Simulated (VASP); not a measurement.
# Li2Ca (Fd-3m) in VASP: a series of runs, part 3 of 3

VASP 6.6.1.

### Step 4. Single point, PBEsol (26.34 Å³/atom)

This run uses another cell than the first one, of 26.34 Å³/atom.

INCAR

```
SYSTEM = Li2Ca
PREC = Accurate
ENCUT = 520
EDIFF = 1E-6
ISMEAR = 0
SIGMA = 0.1
LREAL = .FALSE.
LASPH = .TRUE.
NELM = 80
ALGO = Normal
ISIF = 2
LWAVE = .FALSE.
LCHARG = .FALSE.
GGA = PS
NBANDS = 25
```

KPOINTS

```
Automatic mesh
0
G
  8 8 8
  0 0 0
```

POSCAR

```
Li2Ca
1.0
    0.0000000000      4.2914642343      4.2914642343
    4.2914642343      0.0000000000      4.2914642343
    4.2914642343      4.2914642343      0.0000000000
Li Ca
4 2
Direct
    0.1250000000      0.1250000000      0.1250000000
    0.6250000000      0.1250000000      0.1250000000
    0.1250000000      0.1250000000      0.6250000000
    0.1250000000      0.6250000000      0.1250000000
    0.5000000000      0.5000000000      0.5000000000
    0.7500000000      0.7500000000      0.7500000000
```

Potentials or basis: VASP PAW PBE potentials, release 64 (Li_sv, Ca_sv).

On the command line:

```console
$ cat potpaw_PBE.64/Li_sv/POTCAR potpaw_PBE.64/Ca_sv/POTCAR > POTCAR
$ mpirun -np 1 vasp_std > vasp.out
```

OUTCAR:

```text
SYSTEM = Li2Ca
   PREC = Accurate
   ENCUT = 520
   EDIFF = 1E-6
   ISMEAR = 0
   LREAL = .FALSE.
   LASPH = .TRUE.
   NELM = 80
   ISIF = 2
   GGA = PS

 ion  position               nearest neighbor table
   1  0.125  0.125  0.125-
   2  0.625  0.125  0.125-
   3  0.125  0.125  0.625-
   4  0.125  0.625  0.125-
   5  0.500  0.500  0.500-
   6  0.750  0.750  0.750-

  LATTYP: Found a face centered cubic cell.
 ALAT       =     8.5829284686

  Lattice vectors:

 A1 = (   0.0000000000,   4.2914642343,   4.2914642343)
 A2 = (   4.2914642343,   0.0000000000,   4.2914642343)
 A3 = (   4.2914642343,   4.2914642343,   0.0000000000)

Analysis of symmetry for initial positions (statically):
=====================================================================
 Subroutine PRICEL returns:
 Original cell was already a primitive cell.

 Routine SETGRP: Setting up the symmetry group for a
 face centered cubic supercell.

 Subroutine GETGRP returns: Found 48 space group operations
 (whereof 24 operations were pure point group operations)
 out of a pool of 48 trial point group operations.

The static configuration has the point symmetry T_d .
 The point group associated with its full space group is O_h .

Analysis of symmetry for dynamics (positions and initial velocities):
=====================================================================
 Subroutine PRICEL returns:
 Original cell was already a primitive cell.

 Routine SETGRP: Setting up the symmetry group for a
 face centered cubic supercell.

 Subroutine GETGRP returns: Found 48 space group operations
 (whereof 24 operations were pure point group operations)
 out of a pool of 48 trial point group operations.

The dynamic configuration has the point symmetry T_d .
 The point group associated with its full space group is O_h .

 Subroutine INISYM returns: Found 48 space group operations
 (whereof 24 operations are pure point group operations),
 and found     1 'primitive' translations

----------------------------------------------------------------------------------------

                                     Primitive cell

  volume of cell :     158.0689

  direct lattice vectors                    reciprocal lattice vectors
     0.000000000  4.291464234  4.291464234    -0.116510350  0.116510350  0.116510350
     4.291464234  0.000000000  4.291464234     0.116510350 -0.116510350  0.116510350
     4.291464234  4.291464234  0.000000000     0.116510350  0.116510350 -0.116510350

  length of vectors
     6.069046923  6.069046923  6.069046923     0.201801846  0.201801846  0.201801846

  position of ions in fractional coordinates (direct lattice)
     0.125000000  0.125000000  0.125000000
     0.625000000  0.125000000  0.125000000
     0.125000000  0.125000000  0.625000000
     0.125000000  0.625000000  0.125000000
     0.500000000  0.500000000  0.500000000
     0.750000000  0.750000000  0.750000000

  ion indices of the primitive-cell ions
[... 27 lines left out ...]
     0.000000000  0.000000000  0.000000000

 Subroutine IBZKPT returns following result:
 ===========================================

 Found     29 irreducible k-points:

 Following reciprocal coordinates:
            Coordinates               Weight
  0.000000  0.000000  0.000000      1.000000
  0.125000  0.000000  0.000000      8.000000
  0.250000  0.000000  0.000000      8.000000
  0.375000  0.000000  0.000000      8.000000
  0.500000  0.000000  0.000000      4.000000
  0.125000  0.125000  0.000000      6.000000
[... 16 lines left out ...]
  0.500000  0.250000  0.125000     48.000000
 -0.375000  0.250000  0.125000     24.000000
 [... further k-points ...]
   k-points           NKPTS =     29   k-points in BZ     NKDIM =     29   number of bands    NBANDS=     25
   number of dos      NEDOS =    301   number of ions     NIONS =      6
   total plane-waves  NPLWV = 110592
   dimension x,y,z NGX =    48 NGY =   48 NGZ =   48
   dimension x,y,z NGXF=    96 NGYF=   96 NGZF=   96
   ions per type =               4   2
   NGX,Y,Z   is equivalent  to a cutoff of  13.15, 13.15, 13.15 a.u.
   NGXF,Y,Z  is equivalent  to a cutoff of  26.30, 26.30, 26.30 a.u.
 SYSTEM =  Li2Ca
   PREC   = accura    normal or accurate (medium, high low for compatibility)
   ISTART =      0    job   : 0-new  1-cont  2-samecut
   ICHARG =      2    charge: 1-file 2-atom 10-const
   ISPIN  =      1    spin polarized calculation?
   LNONCOLLINEAR =      F non collinear calculations
   LSORBIT =      F    spin-orbit coupling
   LASPH  =      T    aspherical Exc in radial PAW
   ENCUT  =  520.0 eV  38.22 Ry    6.18 a.u.  11.28 11.28 11.28*2*pi/ulx,y,z
   NELM   =     80;   NELMIN=  2; NELMDL= -5     # of ELM steps
   EDIFF  = 0.1E-05   stopping-criterion for ELM
   LREAL  =      F    real-space projection
   EDIFFG = 0.1E-04   stopping-criterion for IOM
   NSW    =      0    number of steps for IOM
   IBRION =     -1    ionic relax: 0-MD 1-quasi-New 2-CG
   NFREE  =      0    steps in history (QN), initial steepest desc. (CG)
   ISIF   =      2    stress and relaxation
   ISYM   =      2    0-nonsym 1-usesym 2-fastsym
   POTIM  = 0.5000    time-step for ionic-motion
   TEBEG  =    0.0;   TEEND  =   0.0 temperature during run
   PSTRESS=    0.0 pullay stress
   NELECT =      32.0000    total number of electrons
   NUPDOWN=      -1.0000    fix difference up-down
   EMIN   =  10.00;   EMAX   =-10.00  energy-range for DOS
   EFERMI =   0.00;   METHOD = LEGACY
   ISMEAR =     0;   SIGMA  =   0.10  broadening in eV -4-tet -1-fermi 0-gaus
   EFERMI_NEDOS =   21; number of points for ismear=-14 and -15
   IALGO  =     38    algorithm
   IMIX   =      4    mixing-type and parameters
     AMIX     =   0.40;   BMIX     =  1.00
     AMIX_MAG =   1.60;   BMIX_MAG =  1.00
  volume/ion in A,a.u.               =      26.34       177.78
  Fermi-wavevector in a.u.,A,eV,Ry     =   0.961264  1.816525 12.572170  0.924028
  Thomas-Fermi vector in A             =   2.090621
   LORBIT       =      0    0 simple, 1 ext, 2 COOP (PROOUT), +10 PAW based schemes
   GGA     = PS    functional components
   LHFCALC =     F    Hartree Fock is set to
   AEXX    =    0.0000 exact exchange contribution
   IVDW    =     0    specifies the selected vdW correction
   LEPSILON=     F    determine dielectric tensor
   LRPA    =     F    only Hartree local field effects (RPA)
 non-spin polarized calculation
 Gauss-broadening in eV      SIGMA  =   0.10
  energy-cutoff  :      520.00
  volume of cell :      158.07
 maximum number of plane-waves:      4279
 NGX is ok and might be reduce to    48
   NGX = 23   NGY = 23   NGZ = 23

 number of electron      31.9999972 magnetization

 Free energy of the ion-electron system (eV)
  ---------------------------------------------------
  ext. energy  EPLUGINS =         0.00000000
  ---------------------------------------------------
  free energy    TOTEN  =       -12.23360586 eV

  energy without entropy =      -12.21146323  energy(sigma->0) =      -12.22253455

 E-fermi :   1.4814     XC(G=0):  -7.5548

 val. band max:        1.4663855450   @ k =   0.5000   0.1250   0.0000
 cond. band min:       1.5037828379   @ k =   0.3750   0.1250   0.0000
 fundamental gap:      0.0373972928
 Fermi energy:         1.4813799456

 k-point     1 :       0.0000    0.0000    0.0000
  band No.  band energies     occupation
      1     -44.2973      2.00000
      2     -44.2832      2.00000
      3     -44.2832      2.00000
      4     -44.2832      2.00000
      5     -40.3451      2.00000
      6     -40.3270      2.00000
[... 661 lines left out ...]
     24       4.2784      0.00000
     25       4.8112      0.00000

 [... further k-points ...]

------------------------ aborting loop because EDIFF is reached ----------------------------------------

  FORCE on cell =-STRESS in cart. coord.  units (eV):
  Direction    XX          YY          ZZ          XY          YZ          ZX
  --------------------------------------------------------------------------------------
  -------------------------------------------------------------------------------------
  Total        0.5042145      0.5042145      0.5042145     -0.0000000     -0.0000000     -0.0000000
  in kB        5.1106885      5.1106885      5.1106885     -0.0000000     -0.0000000     -0.0000000
  external PRESSURE =       5.1106885 kB  Pullay stress =       0.0000000 kB

 VOLUME and BASIS-vectors are now :
 -----------------------------------------------------------------------------
  energy-cutoff  :      520.00
  volume of cell :      158.07
      direct lattice vectors                 reciprocal lattice vectors
     0.000000000  4.291464234  4.291464234    -0.116510350  0.116510350  0.116510350
     4.291464234  0.000000000  4.291464234     0.116510350 -0.116510350  0.116510350
     4.291464234  4.291464234  0.000000000     0.116510350  0.116510350 -0.116510350

 POSITION                                       TOTAL-FORCE (eV/Angst)
 -----------------------------------------------------------------------------------
      1.07287      1.07287      1.07287         0.000000      0.000000     -0.000000
      1.07287      3.21860      3.21860         0.000000      0.000000     -0.000000
      3.21860      3.21860      1.07287         0.000000      0.000000     -0.000000
      3.21860      1.07287      3.21860         0.000000      0.000000     -0.000000
      4.29146      4.29146      4.29146         0.000000      0.000000      0.000000
      6.43720      6.43720      6.43720        -0.000000     -0.000000     -0.000000
 -----------------------------------------------------------------------------------
    total drift:                               -0.000000      0.000000      0.000000

  FREE ENERGIE OF THE ION-ELECTRON SYSTEM (eV)
  ---------------------------------------------------
  free  energy   TOTEN  =       -12.2336058564 eV

  energy  without entropy=      -12.2114632345  energy(sigma->0) =      -12.22253455
```

OSZICAR:

```text
N       E                     dE             d eps       ncg     rms          rms(c)
DAV:   1     0.261096058492E+03    0.26110E+03   -0.14718E+04  1450   0.124E+03
DAV:   2     0.174681571623E+02   -0.24363E+03   -0.23600E+03  1492   0.363E+02
DAV:   3    -0.840322940994E+01   -0.25871E+02   -0.25210E+02  2784   0.717E+01
DAV:   4    -0.120033344975E+02   -0.36001E+01   -0.35799E+01  2322   0.345E+01
DAV:   5    -0.123971933601E+02   -0.39386E+00   -0.39380E+00  2587   0.801E+00    0.386E+00
DAV:   6    -0.122760346570E+02    0.12116E+00   -0.16059E-01  1998   0.217E+00    0.215E+00
DAV:   7    -0.122334783130E+02    0.42556E-01   -0.16524E-01  2169   0.165E+00    0.155E-01
DAV:   8    -0.122336231750E+02   -0.14486E-03   -0.15747E-02  2303   0.621E-01    0.775E-02
DAV:   9    -0.122335739168E+02    0.49258E-04   -0.47144E-04  2204   0.126E-01    0.381E-02
DAV:  10    -0.122336055645E+02   -0.31648E-04   -0.10646E-04  2296   0.554E-02    0.951E-03
DAV:  11    -0.122336058564E+02   -0.29191E-06   -0.49016E-06  1908   0.123E-02
   1 F= -.12233606E+02 E0= -.12222535E+02  d E =-.221426E-01
```

stdout:

```text
POSCAR found type information on POSCAR LiCa
 POSCAR found :  2 types and       6 ions
 scaLAPACK will be used
 -----------------------------------------------------------------------------
|                                                                             |
|                                                                             |
|     You enforced a specific xc type in the INCAR file but a different       |
|     I HOPE YOU KNOW WHAT YOU ARE DOING!                                     |
|                                                                             |
 -----------------------------------------------------------------------------

 LDA part: xc-table for (Slater+PW92), standard interpolation
 POSCAR, INCAR and KPOINTS ok, starting setup
 FFT: planning ... GRIDC
 FFT: planning ... GRID_SOFT
 FFT: planning ... GRID
 WAVECAR not read
 entering main loop
```

It took 53 s on 1 thread of Intel Xeon 6975P-C (Granite Rapids), shared host; peak memory 0.36 GiB.

What came out:

```yaml
Free_energy: -12.2336 eV
Band_gap_on_the_k_mesh: zero (bands 16 and 17 overlap by 0.60 eV)
```

Caveat: the cutoff is under 1.25 times the usual one of these potentials, so pressure, stress and relaxed cells hold a basis-set (Pulay) error; the PAW data sets were made with another functional, which shifts forces and pressure a little.

### Step 5. Summary

```tsv
cell	gap on the mesh (eV)
a = 5.875 Å, angles 60.0°, 6 atoms	none
a = 6.006 Å, angles 60.0°, 6 atoms	none
a = 6.069 Å, angles 60.0°, 6 atoms	none
```

Alike in all rows: task single point; level PBEsol; potentials or basis VASP PAW PBE potentials, release 64 (Li_sv, Ca_sv); no spin polarisation; k mesh 8 × 8 × 8; cutoff (eV) 520; smearing gaussian 0.1 eV.

Caveats: the cutoff is under 1.25 times the usual one of these potentials, so pressure, stress and relaxed cells hold a basis-set (Pulay) error; the PAW data sets were made with another functional, which shifts forces and pressure a little.

Total energies depend on the potentials used, so only differences within one code and one set of settings carry meaning.

The gap in the log of VASP goes by the Fermi energy; the results here count the filled bands.